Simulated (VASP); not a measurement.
# Ti2C (R-3m) in VASP: settings compared

The runs below take Ti2C through single point, relaxation of the atoms, relaxation of cell and atoms, with PBE, PBEsol, PBEsol+U.

Program: VASP 6.6.1. These are calculated values, not measurements. Logs are shortened: lines on timing, memory, paths and dates and some standing lists are left out, and cuts for length are marked.

**1. The crystal as given**

The structure is trigonal, space group R-3m (No. 166). The conventional cell has a = 3.081 Å, b = 3.081 Å, c = 14.441 Å, α = 90.00°, β = 90.00°, γ = 120.00°. Around Ti (site symmetry 3m) lie 3 C at 2.11 Å. Around C (site symmetry -3m) lie 6 Ti at 2.11 Å.

The cell comes from a database or a generator and needn't be the stable form of this composition.

**2. Single point, PBE (supercell [3, 3, 5], atoms moved at random, drawn with an rms of 0.05 Å)**

INCAR reads:

```
PREC = Accurate ; ENCUT = 520
EDIFF = 1E-5 ; ISMEAR = 0
SIGMA = 0.05 ; LREAL = Auto
LASPH = T ; NELM = 80
ALGO = Normal ; ISIF = 2
LWAVE = F ; LCHARG = F
GGA = PE ; NBANDS = 703
NSIM = 4 ; LUSENCCL = F
```

KPOINTS reads:

```
regular mesh
0
Gamma
  1 1 1
```

POSCAR reads:

```
Ti2C
1.0
    4.6220945430      2.6685675285     14.4413095578
   -4.6220945430      2.6685675285     14.4413095578
    0.0000000000     -8.8952250955     24.0688492630
Ti C
90 45
Direct
    0.2543900000      0.2521470000      0.1491900000
    0.2492770000      0.2577350000      0.3490500000
    0.2510990000      0.2545850000      0.5497450000
    0.2528870000      0.2509780000      0.7510640000
    0.2484720000      0.2532520000      0.9510660000
    0.2533160000      0.5827630000      0.1506900000
[... 127 lines left out ...]
    0.8327880000      0.8279690000      0.7028580000
    0.8344080000      0.8374920000      0.8948670000
```

Potentials or basis: VASP PAW PBE potentials, release 64 (Ti_sv, C).

Started as:

```sh
$ cat potpaw_PBE.64/Ti_sv/POTCAR potpaw_PBE.64/C/POTCAR > POTCAR
$ mpirun -np 1 vasp_gam > vasp.out
```

OUTCAR:

```text
PREC = Accurate
   ENCUT = 520
   EDIFF = 1E-5
   ISMEAR = 0
   LREAL = Auto
   LASPH = T
   NELM = 80
   ISIF = 2
   GGA = PE

 ion  position               nearest neighbor table
   1  0.254  0.252  0.149- 106 2.07  96 2.09  92 2.14  66 2.89  62 2.90
   2  0.249  0.258  0.349-  97 2.08 107 2.10  93 2.10  53 2.83  63 2.86  67 2.89
   3  0.251  0.255  0.550- 108 2.08  98 2.08  94 2.09  68 2.86  54 2.86
   4  0.253  0.251  0.751- 109 2.06  95 2.08  99 2.10  69 2.85  55 2.91  65 2.91
   5  0.248  0.253  0.951-  91 2.07 100 2.11 110 2.14  51 2.85  70 2.88  61 2.90
   6  0.253  0.583  0.151-  97 2.11 101 2.13 111 2.14  71 2.88  57 2.92
   7  0.248  0.587  0.351- 102 2.11 112 2.11  98 2.12  72 2.86  58 2.88
   8  0.254  0.589  0.548- 103 2.05 113 2.08  99 2.11  73 2.83  69 2.84  59 2.88
   9  0.239  0.590  0.755- 100 2.02 104 2.08 114 2.20  60 2.88
  10  0.251  0.587  0.951- 115 2.08 105 2.09  96 2.10  56 2.86  66 2.86  75 2.86
  11  0.256  0.909  0.153- 102 2.08 116 2.09  91 2.16  72 2.82  61 2.90  47 2.91
  12  0.260  0.913  0.350- 117 2.05  92 2.05 103 2.12  73 2.83  62 2.85  48 2.89
  13  0.247  0.917  0.555-  93 2.07 104 2.10 118 2.12  49 2.85  63 2.88  74 2.90
  14  0.249  0.915  0.753- 105 2.11  94 2.13 119 2.16  50 2.86  75 2.87
  15  0.249  0.917  0.953- 101 2.09 120 2.10  95 2.12  65 2.86  46 2.88  71 2.89
  16  0.585  0.251  0.151- 107 2.09 111 2.11 121 2.13  77 2.90  81 2.90
  17  0.589  0.251  0.349- 122 2.10 112 2.15 108 2.15  78 2.84  82 2.89  68 2.89
  18  0.583  0.255  0.549- 113 2.07 123 2.14 109 2.15  69 2.88  83 2.89  79 2.89
  19  0.586  0.247  0.754- 110 2.10 124 2.11 114 2.12  80 2.84  70 2.84  84 2.88
  20  0.582  0.249  0.954- 125 2.12 106 2.12 115 2.16  76 2.90  66 2.91
  21  0.585  0.584  0.150- 116 2.10 112 2.12 126 2.12  82 2.86  86 2.89  72 2.90
  22  0.581  0.588  0.350- 113 2.05 117 2.12 127 2.14  87 2.87  83 2.88  73 2.89
  23  0.586  0.584  0.549- 128 2.17 118 2.19 114 2.20  88 2.86
  24  0.588  0.586  0.748- 129 2.07 119 2.10 115 2.16  89 2.85  75 2.90
  25  0.584  0.589  0.949- 120 2.10 111 2.14 130 2.14  90 2.86  71 2.87  81 2.91
  26  0.586  0.914  0.151- 117 2.11 131 2.14 106 2.14  62 2.86  87 2.90  76 2.92
  27  0.584  0.918  0.352- 132 2.07 118 2.07 107 2.16  63 2.84  88 2.87  77 2.87
  28  0.582  0.914  0.554- 119 2.11 133 2.14 108 2.15  78 2.89  89 2.91
  29  0.589  0.916  0.749- 134 2.09 109 2.11 120 2.12  79 2.86  90 2.87
  30  0.586  0.919  0.950- 135 2.09 116 2.10 110 2.11  80 2.83  61 2.85  86 2.89
  31  0.921  0.249  0.150-  91 2.04 122 2.14 126 2.18  51 2.85  47 2.87  82 2.90
  32  0.918  0.253  0.348- 127 2.15  92 2.19 123 2.21
  33  0.917  0.251  0.550- 124 2.06 128 2.12  93 2.13  53 2.88  84 2.92
  34  0.919  0.250  0.753- 125 2.03  94 2.12 129 2.13  50 2.83  85 2.89  54 2.89
  35  0.920  0.254  0.950- 130 2.05  95 2.07 121 2.07  46 2.84  55 2.87  81 2.87
  36  0.917  0.581  0.152- 127 2.10  96 2.14 131 2.15  87 2.90
  37  0.923  0.578  0.351-  97 2.04 128 2.14 132 2.14  53 2.81  57 2.90  88 2.92
  38  0.919  0.585  0.552- 133 2.09 129 2.10  98 2.13  54 2.85  58 2.88  89 2.88
  39  0.918  0.584  0.751- 134 2.08 130 2.10  99 2.12  90 2.88  59 2.91  55 2.91
  40  0.918  0.582  0.954- 126 2.08 135 2.14 100 2.14  51 2.85  86 2.89
  41  0.919  0.909  0.153- 132 2.09 101 2.12 121 2.19  57 2.90
  42  0.924  0.920  0.345- 102 2.07 122 2.13 133 2.17  47 2.82  78 2.90
[... 91 lines left out ...]
 134  0.833  0.828  0.703-  90 2.05  39 2.08  29 2.09  59 2.09  79 2.13  43 2.17
 135  0.834  0.837  0.895-  44 2.02  80 2.06  30 2.09  60 2.13  40 2.14  86 2.21

  LATTYP: Found a base centered monoclinic cell.
 ALAT       =    29.3715967832
 B/A-ratio  =     0.3147322617
 C/A-ratio  =     0.5115280406
 COS(beta)  =    -0.4871945309

  Lattice vectors:

 A1 = (   4.6220945430,  -2.6685675285, -14.4413095578)
 A2 = (  -4.6220945430,  -2.6685675285, -14.4413095578)
 A3 = (  -0.0000000000,  14.2323601525,   4.8137698526)

Analysis of symmetry for initial positions (statically):
=====================================================================
 Subroutine PRICEL returns:
 Original cell was already a primitive cell.

 Routine SETGRP: Setting up the symmetry group for a
 base centered monoclinic supercell.

 Subroutine GETGRP returns: Found  1 space group operations
 (whereof  1 operations were pure point group operations)
 out of a pool of  4 trial point group operations.

The static configuration has the point symmetry C_1 .

Analysis of symmetry for dynamics (positions and initial velocities):
=====================================================================
 Subroutine PRICEL returns:
 Original cell was already a primitive cell.

 Routine SETGRP: Setting up the symmetry group for a
 base centered monoclinic supercell.

 Subroutine GETGRP returns: Found  1 space group operations
 (whereof  1 operations were pure point group operations)
 out of a pool of  4 trial point group operations.

The dynamic configuration has the point symmetry C_1 .

 Subroutine INISYM returns: Found  1 space group operations
 (whereof  1 operations are pure point group operations),
 and found     1 'primitive' translations

----------------------------------------------------------------------------------------

                                     Primitive cell

  volume of cell :    1781.2448

  direct lattice vectors                    reciprocal lattice vectors
     4.622094543  2.668567529 14.441309558     0.108176065  0.062455480  0.023081933
    -4.622094543  2.668567529 14.441309558    -0.108176065  0.062455480  0.023081933
     0.000000000 -8.895225096 24.068849263     0.000000000 -0.074946576  0.013849160

  length of vectors
    15.395987541 15.395987541 25.659979235     0.127025681  0.127025681  0.076215409

  position of ions in fractional coordinates (direct lattice)
     0.254390000  0.252147000  0.149190000
     0.249277000  0.257735000  0.349050000
     0.251099000  0.254585000  0.549745000
     0.252887000  0.250978000  0.751064000
     0.248472000  0.253252000  0.951066000
     0.253316000  0.582763000  0.150690000
[... 127 lines left out ...]
     0.832788000  0.827969000  0.702858000
     0.834408000  0.837492000  0.894867000

  ion indices of the primitive-cell ions
   primitive index   ion index
                 1           1
                 2           2
                 3           3
                 4           4
                 5           5
                 6           6
[... 68 lines left out ...]
                75          75
                76          76
   k-points           NKPTS =      1   k-points in BZ     NKDIM =      1   number of bands    NBANDS=    703
   number of dos      NEDOS =    301   number of ions     NIONS =    135
   total plane-waves  NPLWV = ******
   dimension x,y,z NGX =   120 NGY =  120 NGZ =  192
   dimension x,y,z NGXF=   240 NGYF=  240 NGZF=  384
   ions per type =              90  45
   NGX,Y,Z   is equivalent  to a cutoff of  12.96, 12.96, 12.44 a.u.
   NGXF,Y,Z  is equivalent  to a cutoff of  25.92, 25.92, 24.88 a.u.
 SYSTEM =  unknown system
   PREC   = accura    normal or accurate (medium, high low for compatibility)
   ISTART =      0    job   : 0-new  1-cont  2-samecut
   ICHARG =      2    charge: 1-file 2-atom 10-const
   ISPIN  =      1    spin polarized calculation?
   LNONCOLLINEAR =      F non collinear calculations
   LSORBIT =      F    spin-orbit coupling
   LASPH  =      T    aspherical Exc in radial PAW
   ENCUT  =  520.0 eV  38.22 Ry    6.18 a.u.  28.63 28.63 47.71*2*pi/ulx,y,z
   NELM   =     80;   NELMIN=  2; NELMDL= -5     # of ELM steps
   EDIFF  = 0.1E-04   stopping-criterion for ELM
   LREAL  =      T    real-space projection
   EDIFFG = 0.1E-03   stopping-criterion for IOM
   NSW    =      0    number of steps for IOM
   IBRION =     -1    ionic relax: 0-MD 1-quasi-New 2-CG
   NFREE  =      0    steps in history (QN), initial steepest desc. (CG)
   ISIF   =      2    stress and relaxation
   ISYM   =      2    0-nonsym 1-usesym 2-fastsym
   POTIM  = 0.5000    time-step for ionic-motion
   TEBEG  =    0.0;   TEEND  =   0.0 temperature during run
   PSTRESS=    0.0 pullay stress
   NELECT =    1260.0000    total number of electrons
   NUPDOWN=      -1.0000    fix difference up-down
   EMIN   =  10.00;   EMAX   =-10.00  energy-range for DOS
   EFERMI =   0.00;   METHOD = LEGACY
   ISMEAR =     0;   SIGMA  =   0.05  broadening in eV -4-tet -1-fermi 0-gaus
   EFERMI_NEDOS =   21; number of points for ismear=-14 and -15
   IALGO  =     38    algorithm
   IMIX   =      4    mixing-type and parameters
     AMIX     =   0.40;   BMIX     =  1.00
     AMIX_MAG =   1.60;   BMIX_MAG =  1.00
  volume/ion in A,a.u.               =      13.19        89.04
  Fermi-wavevector in a.u.,A,eV,Ry     =   1.458670  2.756487 28.949376  2.127719
  Thomas-Fermi vector in A             =   2.575328
   LORBIT       =      0    0 simple, 1 ext, 2 COOP (PROOUT), +10 PAW based schemes
   GGA     = PE    functional components
   LHFCALC =     F    Hartree Fock is set to
   AEXX    =    0.0000 exact exchange contribution
   IVDW    =     0    specifies the selected vdW correction
   LEPSILON=     F    determine dielectric tensor
   LRPA    =     F    only Hartree local field effects (RPA)
 non-spin polarized calculation
 Gauss-broadening in eV      SIGMA  =   0.05
  energy-cutoff  :      520.00
  volume of cell :     1781.24
 maximum number of plane-waves:     23979
 NGX is ok and might be reduce to   120
   NGX = 57   NGY = 57   NGZ = 95

 number of electron    1260.0000012 magnetization

 Free energy of the ion-electron system (eV)
  ---------------------------------------------------
  ext. energy  EPLUGINS =         0.00000000
  ---------------------------------------------------
  free energy    TOTEN  =     -1208.67974808 eV

  energy without entropy =    -1208.49209554  energy(sigma->0) =    -1208.58592181

 E-fermi :   8.3949     XC(G=0): -11.8235

 val. band max:        8.3756302337   @ k =   0.0000   0.0000   0.0000
 cond. band min:       8.4004975738   @ k =   0.0000   0.0000   0.0000
 fundamental gap:      0.0248673401
 Fermi energy:         8.3948840933

 k-point     1 :       0.0000    0.0000    0.0000
  band No.  band energies     occupation
      1     -48.4718      2.00000
      2     -48.4182      2.00000
      3     -48.4135      2.00000
      4     -48.4037      2.00000
      5     -48.3954      2.00000
      6     -48.3911      2.00000
[... 634 lines left out ...]
    641       8.6095      0.00000
    642       8.6192      0.00000
 [bands above 642 left out]

------------------------ aborting loop because EDIFF is reached ----------------------------------------

  FORCE on cell =-STRESS in cart. coord.  units (eV):
  Direction    XX          YY          ZZ          XY          YZ          ZX
  --------------------------------------------------------------------------------------
  -------------------------------------------------------------------------------------
  Total       -4.2665749     19.5285198     17.0801442      0.3096235      4.5324445      0.5125605
  in kB       -3.8376588     17.5653299     15.3630879      0.2784973      4.0768007      0.4610331
  external PRESSURE =       9.6969197 kB  Pullay stress =       0.0000000 kB

 VOLUME and BASIS-vectors are now :
 -----------------------------------------------------------------------------
  energy-cutoff  :      520.00
  volume of cell :     1781.24
      direct lattice vectors                 reciprocal lattice vectors
     4.622094543  2.668567529 14.441309558     0.108176065  0.062455480  0.023081933
    -4.622094543  2.668567529 14.441309558    -0.108176065  0.062455480  0.023081933
     0.000000000 -8.895225096 24.068849263     0.000000000 -0.074946576  0.013849160

 POSITION                                       TOTAL-FORCE (eV/Angst)
 -----------------------------------------------------------------------------------
      0.01037      0.02465     10.90589        -0.075227     -0.500364     -0.191342
     -0.03909     -1.75188     15.72315         0.424214     -0.070897     -0.532582
     -0.01611     -3.54065     20.53447         0.203837     -0.304462     -0.480302
      0.00882     -5.33629     25.35372        -0.156766     -0.017971     -0.482092
     -0.02209     -7.12106     30.13662         0.366038      0.270303     -0.205103
     -1.52274      0.89071     15.70101        -0.069910      0.064500      0.200539
[... 127 lines left out ...]
      0.02227     -1.82024     40.90049        -0.358740      1.001330     -0.195843
     -0.01425     -3.49847     45.68284         0.507521     -1.381950      0.622370
 -----------------------------------------------------------------------------------
    total drift:                                0.000835     -0.006660      0.009044

  FREE ENERGIE OF THE ION-ELECTRON SYSTEM (eV)
  ---------------------------------------------------
  free  energy   TOTEN  =     -1208.6797480837 eV

  energy  without entropy=    -1208.4920955445  energy(sigma->0) =    -1208.58592181
```

It took 5 min on 1 × NVIDIA H100 80GB with 1 thread of AMD EPYC 7R13 (Zen 3), shared host; peak memory 3.7 GiB.

The run converged, but some of its settings lie outside the range that counts as converged, so its numbers aren't taken as properties of the crystal.

What came out:

```
Free energy            : -1208.6797 eV
Pressure               : 1.0 GPa
Largest force          : 1.598 eV/Å
Band gap on the k mesh : 0.02 eV
```

Caveat: the k mesh is coarse (spacing up to 0.80 Å⁻¹), so the values aren't converged; an odd mesh through Γ misses points on the zone boundary, where band edges often lie; forces of over 1 eV/Å show positions far from the minimum, so gaps and moduli don't describe the material at rest.

**3. Relaxation of the atoms, PBE (supercell [3, 3, 2], atoms moved at random, drawn with an rms of 0.05 Å)**

INCAR reads:

```
SYSTEM = Ti2C
PREC = Accurate
ENCUT = 450
EDIFF = 1E-5
ISMEAR = 0
SIGMA = 0.05
LREAL = Auto
LASPH = .TRUE.
NELM = 60
ALGO = Fast
ISIF = 2
LWAVE = .FALSE.
LCHARG = .FALSE.
GGA = PE
IBRION = 2
NSW = 15
EDIFFG = -0.01
NSIM = 4
LUSENCCL = .FALSE.
```

KPOINTS reads:

```
Automatic mesh
0
G
  1 1 1
  0 0 0
```

POSCAR reads:

```
Ti2C
1.0
    4.6220945430      2.6685675285     14.4413095578
   -4.6220945430      2.6685675285     14.4413095578
    0.0000000000     -3.5580900382      9.6275397052
Ti C
36 18
Direct
    0.2543900000      0.2521470000      0.3729760000
    0.2492770000      0.2577350000      0.8726260000
    0.2510990000      0.5879180000      0.3743630000
    0.2528870000      0.5843110000      0.8776590000
    0.2484720000      0.9199180000      0.3776660000
    0.2533160000      0.9160960000      0.8767240000
    0.5818200000      0.2535620000      0.3787050000
    0.5870610000      0.2555170000      0.8710230000
    0.5723750000      0.5899720000      0.3876880000
    0.5840150000      0.5867550000      0.8762760000
    0.5893620000      0.9089490000      0.3831100000
    0.5931340000      0.9132090000      0.8743050000
    0.9135270000      0.2501970000      0.3866890000
    0.9157480000      0.2483740000      0.8834400000
    0.9160950000      0.5832300000      0.3824590000
    0.9181930000      0.5842400000      0.8765250000
    0.9219860000      0.9181320000      0.3725750000
    0.9165360000      0.9218460000      0.8726180000
    0.0833110000      0.0776050000      0.1297230000
    0.0792100000      0.0793410000      0.6294420000
    0.0818390000      0.4148210000      0.1201950000
    0.0782900000      0.4188100000      0.6211420000
    0.0828780000      0.7480160000      0.1167670000
    0.0847470000      0.7497620000      0.6155560000
    0.4141200000      0.0860490000      0.1187840000
    0.4164000000      0.0772520000      0.6231500000
    0.4145100000      0.4152250000      0.1260600000
    0.4119110000      0.4106540000      0.6306750000
    0.4188640000      0.7464610000      0.1182630000
    0.4163220000      0.7496620000      0.6207310000
    0.7517580000      0.0794040000      0.1212090000
    0.7480790000      0.0830920000      0.6144770000
    0.7471240000      0.4146910000      0.1210830000
    0.7489560000      0.4134630000      0.6273060000
    0.7501890000      0.7510050000      0.1202540000
    0.7470530000      0.7445670000      0.6260980000
    0.1716720000      0.1602910000      0.2499100000
    0.1673660000      0.1664300000      0.7519610000
    0.1663080000      0.4994210000      0.2491800000
    0.1667150000      0.4970000000      0.7565030000
    0.1670480000      0.8238230000      0.2560090000
    0.1727490000      0.8354120000      0.7346390000
    0.4964630000      0.1712470000      0.2458160000
    0.4980740000      0.1680250000      0.7525090000
    0.4990830000      0.5017140000      0.2482550000
    0.4960010000      0.5014840000      0.7508110000
    0.4971590000      0.8304500000      0.2551820000
    0.5045910000      0.8284680000      0.7502430000
    0.8340470000      0.1640600000      0.2521280000
    0.8344390000      0.1650130000      0.7472080000
    0.8342000000      0.4954580000      0.2522220000
    0.8308060000      0.5033170000      0.7538860000
    0.8283380000      0.8359680000      0.2468800000
    0.8348500000      0.8348600000      0.7446980000
```

Potentials or basis: VASP PAW PBE potentials, release 64 (Ti_sv, C).

Started as:

```sh
$ cat potpaw_PBE.64/Ti_sv/POTCAR potpaw_PBE.64/C/POTCAR > POTCAR
$ mpirun -np 1 vasp_gam > vasp.out
```

Run time: 31 min. Hardware: 1 × NVIDIA H100 80GB with 1 thread of AMD EPYC 7R13 (Zen 3), shared host; peak memory 2.1 GiB.

The run converged, but some of its settings lie outside the range that counts as converged, so its numbers aren't taken as properties of the crystal.

Results:

* Free energy: -485.0180 eV
* Energy gained by relaxing: 17.5 meV/atom
* Ionic steps: 13
* Largest force after relaxing: 0.008 eV/Å
* Band gap on the k mesh: 0.29 eV

Caveat: the k mesh is coarse (spacing up to 1.20 Å⁻¹), so the values aren't converged; the cutoff is under 1.25 times the usual one of these potentials, so pressure, stress and relaxed cells hold a basis-set (Pulay) error; an odd mesh through Γ misses points on the zone boundary, where band edges often lie.

(Continued in part 2 of 2.)
